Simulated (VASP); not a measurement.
**WSe2: the relaxed cell at several levels**

Aim: relax WSe2 at several levels and hold each cell against experiment. The levels: LDA, PBEsol, PBE, r2SCAN, PBE + D3(BJ), r2SCAN + rVV10, optB86b-vdW and rev-vdW-DF2. The start is a cell from a database of measured crystal structures.

Main program and level: VASP 6.6.1; LDA; plane waves and PAW (W, Se), in the first sound run; inputs show where later runs differ.

**Measured values to reproduce.**

For WSe2, 2H (literature value), “Pressure coefficients for direct optical transitions in MoS2, MoSe2, WS2, and WSe2 crystals and semiconductor to metal transitions” (2016, pmc:4877596) quotes earlier work: lattice constant c (c, literature experiment) 12.96 Å [literature value].

The database entry behind the starting cell differs from later determinations by our own check (a about 0.2 % long), so it need not match the best structure at ambient conditions.

## (1) The starting structure

Before any relaxation, the start is as follows. Symmetry: P6_3/mmc, No. 194, hexagonal system. The conventional cell has a = 3.290 Å, b = 3.290 Å, c = 12.970 Å, α = 90.00°, β = 90.00°, γ = 120.00°. Nearest to W lie 6 Se at 2.53 Å. Nearest to Se lie 3 W at 2.53 Å. Farther neighbours and most contacts between anions are not listed.

Coordinates:

```
W Se
1.0
     3.29000    0.00000    0.00000
    -1.64500    2.84922    0.00000
     0.00000    0.00000   12.97000
W Se
2 4
Direct
  0.33333 0.66667 0.25000
  0.66667 0.33333 0.75000
  0.33333 0.66667 0.62100
  0.66667 0.33333 0.12100
  0.33333 0.66667 0.87900
  0.66667 0.33333 0.37900
```

## (2) Relaxation with LDA

Properties are meant for the cell that this level of theory prefers, so cell and atoms are relaxed first (ISIF = 3) until forces and stress are small; EDIFFG sets the threshold. LDA, the lowest rung, knows the local density alone.

The input, INCAR:

```
SYSTEM = WSe2
PREC = Accurate
ENCUT = 520
EDIFF = 1E-06
NELM = 100
ISMEAR = -1
SIGMA = 0.05
LREAL = .FALSE.
ALGO = Normal
GGA = CA
NBANDS = 24
LASPH = .TRUE.
LORBIT = 11
LWAVE = .FALSE.
LCHARG = .FALSE.
KPAR = 4
IBRION = 2
NSW = 60
ISIF = 3
EDIFFG = -0.01
```

The input, POSCAR:

```
WSe2
1.0
    3.2900000000      0.0000000000      0.0000000000
   -1.6450000000      2.8492235785      0.0000000000
    0.0000000000      0.0000000000     12.9700000000
W Se
2 4
Direct
    0.3333333333      0.6666666667      0.2500000000
    0.6666666667      0.3333333333      0.7500000000
    0.3333333333      0.6666666667      0.6210000000
    0.6666666667      0.3333333333      0.1210000000
    0.3333333333      0.6666666667      0.8790000000
    0.6666666667      0.3333333333      0.3790000000
```

The input, KPOINTS:

```
Automatic mesh
0
Gamma
8 8 2
0 0 0
```

Potentials, in the order of the species: W and Se (PBE family, release 64).

Command:

```sh
mpirun -np 4 vasp_std
```

The log of the run:

```text
[banner, memory and clock lines left out]
running    4 mpi-ranks, on    1 nodes
 distrk:  each k-point on    1 cores,    4 groups
 distr:  one band on    1 cores,    1 groups

 POSCAR found type information on POSCAR W Se
 POSCAR found :  2 types and       6 ions
|                                                                             |
|               ----> ADVICE to this user running VASP <----                  |
|                                                                             |
|     You enforced a specific xc type in the INCAR file but a different       |
|     [... a line on the potential file left out ...]
|     I HOPE YOU KNOW WHAT YOU ARE DOING!                                     |
|                                                                             |

 LDA part: xc-table for (Slater(with rela. corr.)+CA(PZ))
 , standard interpolation
 POSCAR, INCAR and KPOINTS ok, starting setup
 FFT: planning ... GRIDC
 FFT: planning ... GRID_SOFT
 FFT: planning ... GRID
 WAVECAR not read
 entering main loop
       N       E                     dE             d eps       ncg     rms          rms(c)
DAV:   1     0.185637737773E+03    0.18564E+03   -0.15629E+04   960   0.131E+03
DAV:   2    -0.351747539933E+02   -0.22081E+03   -0.21263E+03  1328   0.267E+02
DAV:   3    -0.506080343660E+02   -0.15433E+02   -0.15308E+02  1272   0.698E+01
DAV:   4    -0.509289610521E+02   -0.32093E+00   -0.31985E+00  1336   0.106E+01
DAV:   5    -0.509347155048E+02   -0.57545E-02   -0.57474E-02  1304   0.123E+00    0.342E+01
DAV:   6    -0.492115903367E+02    0.17231E+01   -0.83725E+00  1440   0.138E+01    0.134E+01
DAV:   7    -0.489571207314E+02    0.25447E+00   -0.46572E+00  1288   0.108E+01    0.838E+00
DAV:   8    -0.487299736106E+02    0.22715E+00   -0.72117E-01  1344   0.510E+00    0.663E-01
DAV:   9    -0.487284076447E+02    0.15660E-02   -0.66350E-02  1280   0.136E+00    0.440E-01
DAV:  10    -0.487275149066E+02    0.89274E-03   -0.54181E-03  1256   0.426E-01    0.252E-01
DAV:  11    -0.487273853935E+02    0.12951E-03   -0.83980E-04  1232   0.147E-01    0.167E-01
DAV:  12    -0.487273284606E+02    0.56933E-04   -0.30204E-04  1336   0.933E-02    0.465E-02
DAV:  13    -0.487273287824E+02   -0.32181E-06   -0.16713E-05  1232   0.231E-02    0.167E-02
DAV:  14    -0.487273282896E+02    0.49278E-06   -0.15541E-06   848   0.733E-03
   1 F= -.48727328E+02 E0= -.48727327E+02  d E =-.487273E+02
 curvature:   0.00 expect dE= 0.000E+00 dE for cont linesearch  0.000E+00
 trial: gam= 0.00000 g(F)=  0.139E-01 g(S)=  0.161E+00 ort = 0.000E+00 (trialstep = 0.100E+01)
 search vector abs. value=  0.175E+00
 bond charge predicted
       N       E                     dE             d eps       ncg     rms          rms(c)
DAV:   1    -0.489193307721E+02   -0.19200E+00   -0.96850E+00   992   0.172E+01    0.617E+00
DAV:   2    -0.487015686432E+02    0.21776E+00   -0.35378E-01  1024   0.311E+00    0.388E+00
DAV:   3    -0.486213699772E+02    0.80199E-01   -0.31834E-01  1072   0.256E+00    0.715E-01
DAV:   4    -0.486205679322E+02    0.80204E-03   -0.14217E-02  1080   0.607E-01    0.406E-01
DAV:   5    -0.486204918741E+02    0.76058E-04   -0.93153E-04  1280   0.187E-01    0.128E-01
DAV:   6    -0.486202195592E+02    0.27231E-03   -0.91500E-04  1096   0.129E-01    0.324E-02
DAV:   7    -0.486202204745E+02   -0.91524E-06   -0.27661E-05  1256   0.313E-02    0.339E-02
DAV:   8    -0.486202194020E+02    0.10725E-05   -0.39531E-06  1064   0.101E-02    0.537E-03
DAV:   9    -0.486202193446E+02    0.57343E-07   -0.41446E-07   688   0.358E-03
   2 F= -.48620219E+02 E0= -.48620218E+02  d E =0.107109E+00
[... from here on, the cycles between the ionic steps are left out ...]
   3 F= -.48755972E+02 E0= -.48755971E+02  d E =-.286442E-01
   4 F= -.48755979E+02 E0= -.48755977E+02  d E =-.286502E-01
   5 F= -.48760162E+02 E0= -.48760161E+02  d E =-.418334E-02
   6 F= -.48760163E+02 E0= -.48760162E+02  d E =-.418416E-02
   7 F= -.48760383E+02 E0= -.48760382E+02  d E =-.220343E-03
   8 F= -.48760840E+02 E0= -.48760839E+02  d E =-.676993E-03
   9 F= -.48760809E+02 E0= -.48760808E+02  d E =-.646419E-03
  10 F= -.48760988E+02 E0= -.48760987E+02  d E =-.825499E-03
  11 F= -.48761042E+02 E0= -.48761041E+02  d E =-.539308E-04
  12 F= -.48761180E+02 E0= -.48761178E+02  d E =-.191362E-03
  13 F= -.48761384E+02 E0= -.48761383E+02  d E =-.395688E-03
  14 F= -.48761433E+02 E0= -.48761432E+02  d E =-.445253E-03
  15 F= -.48761467E+02 E0= -.48761465E+02  d E =-.478307E-03
  16 F= -.48761459E+02 E0= -.48761458E+02  d E =-.470877E-03
 curvature:  -7.42 expect dE=-0.773E-03 dE for cont linesearch -0.345E-04
 ZBRENT: interpolating
 opt :   0.4554  next Energy=   -48.761473 (dE=-0.485E-03)
 bond charge predicted
       N       E                     dE             d eps       ncg     rms          rms(c)
DAV:   1    -0.487615283053E+02   -0.69305E-04   -0.53162E-03   960   0.345E-01    0.654E-02
DAV:   2    -0.487614863513E+02    0.41954E-04   -0.25164E-04  1032   0.992E-02    0.224E-02
DAV:   3    -0.487614752402E+02    0.11111E-04   -0.17949E-05  1232   0.211E-02    0.110E-02
DAV:   4    -0.487614714895E+02    0.37507E-05   -0.13717E-05   984   0.158E-02    0.370E-03
DAV:   5    -0.487614714983E+02   -0.88055E-08   -0.61580E-07   504   0.495E-03
  17 F= -.48761471E+02 E0= -.48761470E+02  d E =-.483305E-03
 curvature:  -1.50 expect dE=-0.791E-04 dE for cont linesearch -0.379E-06
 trial: gam=-0.04833 g(F)=  0.162E-05 g(S)=  0.512E-04 ort = 0.702E-04 (trialstep = 0.113E+00)
 search vector abs. value=  0.916E-04
 reached required accuracy - stopping structural energy minimisation
```

The job ended after 55 s (4 MPI ranks of Intel Xeon 6975P-C (Granite Rapids), shared host; peak memory 0.89 GiB; 3.6 min of CPU time).

Lines that name or quote the potential files are left out of all logs, and their timing lines are given in words.

From OUTCAR (step 2):

```text
ion  position               nearest neighbor table
   1  0.333  0.667  0.250-   4 2.53   6 2.53   4 2.53   6 2.53   4 2.53   6 2.53
   2  0.667  0.333  0.750-   3 2.53   5 2.53   3 2.53   5 2.53   3 2.53   5 2.53
   3  0.333  0.667  0.621-   2 2.53   2 2.53   2 2.53
   4  0.667  0.333  0.121-   1 2.53   1 2.53   1 2.53
   5  0.333  0.667  0.879-   2 2.53   2 2.53   2 2.53
   6  0.667  0.333  0.379-   1 2.53   1 2.53   1 2.53

  LATTYP: Found a hexagonal cell.
 ALAT       =     3.2900000000
 C/A-ratio  =     3.9422492401

 Subroutine GETGRP returns: Found 24 space group operations
 (whereof 12 operations were pure point group operations)

The static configuration has the point symmetry D_3d.
 The point group associated with its full space group is D_6h.

 Found     20 irreducible k-points:

   k-points           NKPTS =     20   k-points in BZ     NKDIM =     20   number of bands    NBANDS=     24

   dimension x,y,z NGX =    24 NGY =   24 NGZ =   96
   dimension x,y,z NGXF=    48 NGYF=   48 NGZF=  192

   ENCUT  =  520.0 eV  38.22 Ry    6.18 a.u.   6.12  6.12 24.12*2*pi/ulx,y,z

   NELECT =      36.0000    total number of electrons

 k-points in reciprocal lattice and weights: Automatic mesh
   0.00000000  0.00000000  0.00000000       0.008
   0.12500000  0.00000000  0.00000000       0.047
   0.25000000  0.00000000  0.00000000       0.047
   0.37500000  0.00000000  0.00000000       0.047
   0.50000000  0.00000000  0.00000000       0.023
   0.12500000  0.12500000  0.00000000       0.047
   0.25000000  0.12500000  0.00000000       0.094
   0.37500000  0.12500000  0.00000000       0.094
   0.25000000  0.25000000  0.00000000       0.047
[...]
0.25000000  0.25000000  0.50000000       0.047
   0.37500000  0.25000000  0.50000000       0.047

 average (electrostatic) potential at core
       1 -40.0566       2 -40.0566       3 -52.8006       4 -52.8006       5 -52.8006
       6 -52.8006

 E-fermi :   5.7986

 k-point     1 :       0.0000    0.0000    0.0000
  band No.  band energies     occupation
    ...
     14       3.8804      2.00000
     15       3.8804      2.00000
     16       4.0942      2.00000
     17       4.3772      2.00000
     18       5.3626      1.99967
     19       8.0960      0.00000
     20       8.0960      0.00000
     21       8.1556      0.00000
     22       8.1556      0.00000
     23       8.1893      0.00000
    ...

 k-point     2 :       0.1250    0.0000    0.0000
  band No.  band energies     occupation
    ...
     14       3.5023      2.00000
     15       3.7051      2.00000
     16       4.1541      2.00000
     17       4.5538      2.00000
     18       4.9576      2.00000
     19       7.4124      0.00000
     20       7.6978      0.00000
     21       7.8420      0.00000
     22       7.8597      0.00000
     23       7.8849      0.00000
    ...

 k-point     3 :       0.2500    0.0000    0.0000
  band No.  band energies     occupation
    ...
     14       3.4421      2.00000
     15       3.5393      2.00000
     16       3.8791      2.00000
     17       3.9177      2.00000
     18       4.0711      2.00000
     19       6.6342      0.00000
     20       7.3888      0.00000
     21       7.6457      0.00000
     22       7.6750      0.00000
     23       7.6792      0.00000
    ...

  Total       -0.0551522     -0.0551522      0.0168598      0.0000000     -0.0000000      0.0000000
  in kB       -0.7506627     -0.7506627      0.2294751      0.0000000     -0.0000000      0.0000000
  external PRESSURE =      -0.4239501 kB  Pullay stress =       0.0000000 kB

  energy-cutoff  :      520.00
  volume of cell :      117.71
      direct lattice vectors                 reciprocal lattice vectors
     3.254987375  0.000000000  0.000000000     0.307220854  0.177374043  0.000000000
    -1.627493687  2.818901755  0.000000000    -0.000000000  0.354748085  0.000000000
     0.000000000 -0.000000000 12.829184275     0.000000000 -0.000000000  0.077947279

 POSITION                                       TOTAL-FORCE (eV/Angst)
 -----------------------------------------------------------------------------------
     -0.00000      1.87927      3.20730        -0.000000     -0.000000      0.000000
      1.62749      0.93963      9.62189        -0.000000     -0.000000      0.000000
     -0.00000      1.87927      7.95156        -0.000000     -0.000000     -0.002901
      1.62749      0.93963      1.53697         0.000000      0.000000     -0.002901
     -0.00000      1.87927     11.29222        -0.000000     -0.000000      0.002901
      1.62749      0.93963      4.87762         0.000000      0.000000      0.002901
 -----------------------------------------------------------------------------------
    total drift:                               -0.000000      0.000000     -0.000000

  FREE ENERGIE OF THE ION-ELECTRON SYSTEM (eV)
  ---------------------------------------------------
  free  energy   TOTEN  =       -48.7614714983 eV

  energy  without entropy=      -48.7614685930  energy(sigma->0) =      -48.76147005

 reached required accuracy - stopping structural energy minimisation

 total charge
# of ion       s       p       d       tot
------------------------------------------
    1        0.537   0.632   4.325   5.494
    2        0.537   0.632   4.325   5.494
    3        1.481   2.351   0.075   3.907
    4        1.481   2.351   0.075   3.907
    5        1.481   2.351   0.075   3.907
    6        1.481   2.351   0.075   3.907
--------------------------------------------------
tot          6.998  10.668   8.949  26.615

[... 3 further parts left out ...]
```

CONTCAR:

```
WSe2
   1.00000000000000
     3.2549873746518028    0.0000000000000000    0.0000000000000000
    -1.6274936873259014    2.8189017554937079    0.0000000000000000
     0.0000000000000000   -0.0000000000000000   12.8291842753876804
  W               Se
     2     4
Direct
     0.3333333332999970    0.6666666667000030    0.2500000000000000
     0.6666666667000030    0.3333333332999970    0.7500000000000000
     0.3333333332999970    0.6666666667000030    0.6198025333443383
     0.6666666667000030    0.3333333332999970    0.1198025333443384
     0.3333333332999970    0.6666666667000030    0.8801974666556617
     0.6666666667000030    0.3333333332999970    0.3801974666556615
```

The gap is read on the k-mesh alone, so it is an upper bound where the band edges lie off the mesh. The bonds form layers, held to each other by dispersion, which LDA lacks; its overbinding stands in for it by accident. The PAW data sets were made with PBE, though LDA sets exist; this is a small mismatch. The data set W keeps the semicore shell frozen, which is cheaper and a little less accurate. The run keeps the 24 symmetry operations of its start, so it cannot find a distortion of lower symmetry.

The steps of the relaxation:

| step | energy less that of the first step (eV) | largest force (eV/Å) | pressure (GPa) | volume (Å³) |
| --- | --- | --- | --- | --- |
| 1 | 0.0000 | 0.2684 | -3.39 | 121.58 |
| 2 | 0.1071 | 1.0971 | 8.02 | 114.20 |
| 3 | -0.0286 | 0.1311 | -0.14 | 119.19 |
| 4 | -0.0287 | 0.1393 | -0.08 | 119.14 |
| 5 | -0.0328 | 0.0315 | -0.02 | 118.61 |
| 6 | -0.0328 | 0.0302 | -0.02 | 118.60 |
| 7 | -0.0331 | 0.0217 | -0.07 | 118.56 |
| 8 | -0.0335 | 0.0050 | -0.22 | 118.42 |
| 9 | -0.0335 | 0.0581 | -0.53 | 118.13 |
| 10 | -0.0337 | 0.0314 | -0.38 | 118.28 |
| 11 | -0.0337 | 0.0287 | -0.36 | 118.24 |
| 12 | -0.0339 | 0.0231 | -0.30 | 118.14 |
| 13 | -0.0341 | 0.0113 | -0.19 | 117.94 |
| 14 | -0.0341 | 0.0135 | 0.05 | 117.55 |
| 15 | -0.0341 | 0.0072 | 0.01 | 117.65 |
| 16 | -0.0341 | 0.0016 | -0.08 | 117.79 |
| 17 | -0.0341 | 0.0029 | -0.04 | 117.71 |

```csv
"conventional cell, symmetrised",before,after,change
a (Å),3.290,3.255,-1.1 %
b (Å),3.290,3.255,-1.1 %
c (Å),12.970,12.829,-1.1 %
volume (Å³/atom),20.26,19.62,-3.2 %
```

The atoms that moved most (Å, as changes of fractional coordinates times the final cell):

```csv
atom,dx,dy,dz,length
Se3,0.000,0.000,-0.015,0.015
Se5,0.000,0.000,0.015,0.015
Se4,0.000,0.000,-0.015,0.015
Se6,0.000,0.000,0.015,0.015
```

Final coordinates:

```
W Se
1.0
     3.25499    0.00000    0.00000
    -1.62749    2.81890    0.00000
     0.00000    0.00000   12.82918
W Se
2 4
Direct
  0.33333 0.66667 0.25000
  0.66667 0.33333 0.75000
  0.33333 0.66667 0.61980
  0.66667 0.33333 0.11980
  0.33333 0.66667 0.88020
  0.66667 0.33333 0.38020
```

Numbers from this step:

- electrons: 36
- bands: 24
- irreducible k-points: 20
- symmetry operations: 24
- free energy (TOTEN): -48.76 eV
- Fermi energy: 5.799 eV
- pressure: -0.04240 GPa
- metallic: no
- valence top at k: 0, 0, 0
- conduction bottom at k: 0.25, 0.125, 0
- least direct gap at k: 0.375, 0.25, 0
- SCF cycles over all ionic steps: 106
- gap on the k-mesh: 0.9952 eV
- least direct gap on the k-mesh: 1.957 eV

It ends with a largest force of 0.003 eV/Å and a pressure of -0.04 GPa. The volume lies -3.2 % from that of the database's start, which holds the thermal and zero-point expansion of its experiment. LDA is known to overbind. The conventional cell has a = 3.255 and c = 12.829 Å.

(Part 1 of 4 ends here.)

[Lines on the potential files, build, host, timing and source positions are cut from VASP's logs without a mark.]

[Logs are printed without paths, hosts, clocks, repeated set-up lines and the standing remarks that a program may print on its own settings, such as how far it seeks lower states.]

[Hosts, paths, dates, database ids (printed as entryN), source tags and the programs' standing remarks are cut or masked in the printed files.]

[A measured line is paired with the nearest computed mode of its activity, which favours agreement.]

[In band tables of VASP the shares of atoms and orbitals are scaled to a sum of 1 inside the atoms' spheres.]
